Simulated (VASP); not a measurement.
# Si (I4_1/amd) in VASP: notebook, part 2 of 2

VASP 6.6.1. Earlier steps stand in the parts before.

## Step 4: Single point, r2SCAN (in-plane strain +0.01, then relaxed in part)

Input file POSCAR:

```
Si
1.0
    2.7492940993      2.7492940993      0.0000000000
   -2.7492940993      2.7492940993      0.0000000000
    0.0000000000      2.7492940993      2.7023280644
Si
2
Direct
    0.2500000000      0.7500000000      0.5000000000
    0.0000000000      0.0000000000      0.0000000000
```

Input file INCAR.step1:

```
ALGO     = Normal         # electronic algorithm
EDIFF    = 1E-4           # SCF threshold, eV
ENCUT    = 520            # plane-wave cutoff, eV
GGA      = PE             # functional
ISMEAR   = 0              # smearing method
LASPH    = True           # aspherical terms in the spheres
LCHARG   = False          # write CHGCAR
LREAL    = False          # projectors in reciprocal space
LWAVE    = True           # write WAVECAR
NBANDS   = 11             # bands
NELM     = 100            # most SCF steps
PREC     = Accurate       # precision mode
SIGMA    = 0.01           # smearing width, eV
```

Input file INCAR.step2:

```
ALGO     = Normal         # electronic algorithm
EDIFF    = 1E-6           # SCF threshold, eV
ENCUT    = 520            # plane-wave cutoff, eV
ISIF     = 2              # what is computed and relaxed
ISMEAR   = 0              # smearing method
ISTART   = 1            
LASPH    = True           # aspherical terms in the spheres
LCHARG   = False          # write CHGCAR
LMIXTAU  = True         
LREAL    = False          # projectors in reciprocal space
LWAVE    = False          # write WAVECAR
METAGGA  = R2SCAN         # meta-GGA
NBANDS   = 11             # bands
NELM     = 100            # most SCF steps
PREC     = Accurate       # precision mode
SIGMA    = 0.01           # smearing width, eV
```

Input file KPOINTS:

```
k-points
0
Gamma
  8 8 8
```

Potentials or basis: VASP PAW PBE potentials, release 64 (Si).

On the command line:

```bash
$ cat potpaw_PBE.64/Si/POTCAR > POTCAR
$ cp INCAR.step1 INCAR
$ mpirun -np 1 vasp_std > vasp.out
$ cp INCAR.step2 INCAR
$ mpirun -np 1 vasp_std > vasp.out
```

OUTCAR:

```text
EDIFF = 1E-6
   ENCUT = 520
   ISIF = 2
   ISMEAR = 0
   ISTART = 1
   LASPH = True
   LREAL = False
   METAGGA = R2SCAN
   NELM = 100
   PREC = Accurate

 ion  position               nearest neighbor table
   1  0.250  0.750  0.500-   2 2.37   2 2.37   2 2.37   2 2.37
   2  0.000  0.000  0.000-   1 2.37   1 2.37   1 2.37   1 2.37

  LATTYP: Found a body centered tetragonal cell.
 ALAT       =     3.8880890022
 C/A-ratio  =     1.3900546324

  Lattice vectors:

 A1 = (   2.7492940993,   0.0000000000,  -2.7023280644)
 A2 = (  -2.7492940993,   0.0000000000,  -2.7023280644)
 A3 = (   0.0000000000,   2.7492940993,   2.7023280644)

Analysis of symmetry for initial positions (statically):
=====================================================================
 Subroutine PRICEL returns:
 Original cell was already a primitive cell.

 Routine SETGRP: Setting up the symmetry group for a
 body centered tetragonal supercell.

 Subroutine GETGRP returns: Found 16 space group operations
 (whereof  8 operations were pure point group operations)
 out of a pool of 16 trial point group operations.

[... 175 lines left out ...]
      2       5.4953      2.00000
      3       5.4953      2.00000
      4       5.6213      2.00000
      5       8.2399      0.00000
      6       8.3109      0.00000
      7       8.3109      0.00000
      8       9.2758      0.00000
      9      13.4941      0.00000
     10      13.8106      0.00000
     11      14.1469      0.00000
[... 309 lines left out ...]
 k-point    24 :       0.3750    0.0000    0.1250
  band No.  band energies     occupation
      1      -5.5640      2.00000
      2       0.7974      2.00000
      3       3.2419      2.00000
      4       4.6434      2.00000
      5       8.4498      0.00000
      6       9.4541      0.00000
      7       9.7587      0.00000
      8      12.3098      0.00000
      9      12.3901      0.00000
     10      15.9574      0.00000
     11      16.1901      0.00000

 [... further k-points ...]

------------------------ aborting loop because EDIFF is reached ----------------------------------------

  FORCE on cell =-STRESS in cart. coord.  units (eV):
  Direction    XX          YY          ZZ          XY          YZ          ZX
  --------------------------------------------------------------------------------------
  -------------------------------------------------------------------------------------
  Total       -0.5144890     -0.5144890     -0.0580570      0.0000000      0.0000000      0.0000000
  in kB      -20.1779098    -20.1779098     -2.2769577      0.0000000      0.0000000      0.0000000
  external PRESSURE =     -14.2109258 kB  Pullay stress =       0.0000000 kB

 VOLUME and BASIS-vectors are now :
 -----------------------------------------------------------------------------
  energy-cutoff  :      520.00
  volume of cell :       40.85
      direct lattice vectors                 reciprocal lattice vectors
     2.749294099  2.749294099  0.000000000     0.181864865  0.181864865 -0.185025648
    -2.749294099  2.749294099  0.000000000    -0.181864865  0.181864865 -0.185025648
     0.000000000  2.749294099  2.702328064     0.000000000  0.000000000  0.370051295

 POSITION                                       TOTAL-FORCE (eV/Angst)
 -----------------------------------------------------------------------------------
     -1.37465      4.12394      1.35116        -0.000000      0.000000      0.000000
      0.00000      0.00000      0.00000         0.000000     -0.000000      0.000000
 -----------------------------------------------------------------------------------
    total drift:                               -0.000000      0.000000     -0.000000

  FREE ENERGIE OF THE ION-ELECTRON SYSTEM (eV)
  ---------------------------------------------------
  free  energy   TOTEN  =       -17.5418568465 eV

  energy  without entropy=      -17.5418568465  energy(sigma->0) =      -17.54185685
```

OUTCAR.step1:

```text
EDIFF = 1E-4
   ENCUT = 520
   GGA = PE
   ISMEAR = 0
   LASPH = True
[... 560 lines left out ...]
 -----------------------------------------------------------------------------------
     -1.37465      4.12394      1.35116        -0.000000      0.000000      0.000000
      0.00000      0.00000      0.00000         0.000000     -0.000000      0.000000
 -----------------------------------------------------------------------------------
    total drift:                               -0.000000      0.000000     -0.000000

  FREE ENERGIE OF THE ION-ELECTRON SYSTEM (eV)
  ---------------------------------------------------
  free  energy   TOTEN  =       -10.8436839986 eV

  energy  without entropy=      -10.8436839986  energy(sigma->0) =      -10.84368400
```

Run time: 97 s. Hardware: 1 thread of Intel Xeon 6975P-C, shared host; peak memory 0.17 GiB.

Results:

```
Free energy            : -17.5419 eV
Pressure               : -1.4 GPa
Band gap on the k mesh : 0.65 eV, indirect (least direct gap 2.62 eV)
```

Levels at points of the mesh, in eV from the valence-band top:
| k point | band 2 | band 3 | band 4 | band 5 | band 6 | band 7 |
| --- | --- | --- | --- | --- | --- | --- |
| (0.00, 0.00, 0.00) | -0.13 | -0.13 | 0.00 | 2.62 | 2.69 | 2.69 |
| (0.50, 0.00, 0.00) | -7.26 | -1.42 | -1.25 | 1.71 | 3.45 | 3.59 |
| (0.50, 0.50, 0.00) | -8.21 | -3.00 | -3.00 | 0.92 | 0.92 | 10.57 |
| (0.00, 0.00, 0.50) | -8.11 | -3.13 | -3.13 | 0.78 | 0.78 | 10.60 |

Caveat: the cell differs from its parent crystal (in-plane strain +0.01, then relaxed in part); the PAW data sets were made with another functional, which shifts forces and pressure a little. A k mesh can miss the band edges.

## Step 5: Summary

| cell | gap on the mesh (eV) | pressure (GPa) |
| --- | --- | --- |
| a = 3.869, b = 3.869, c = 3.852 Å, angles 59.9, 59.9, 90.0°, 2 atoms | 0.74 | -0.8 |
| a = 3.869, b = 3.869, c = 3.853 Å, angles 59.9, 59.9, 90.0°, 2 atoms | 0.75 | -0.9 |
| a = 3.888, b = 3.888, c = 3.855 Å, angles 59.7, 59.7, 90.0°, 2 atoms | 0.65 | -1.4 |

Alike in all rows: task single point; level r2SCAN; potentials or basis VASP PAW PBE potentials, release 64 (Si); no spin polarisation; k mesh 8 × 8 × 8; cutoff (eV) 520; smearing gaussian 0.01 eV.

Caveats: the PAW data sets were made with another functional, which shifts forces and pressure a little.

Absolute energies hang on the potentials; compare differences alone.
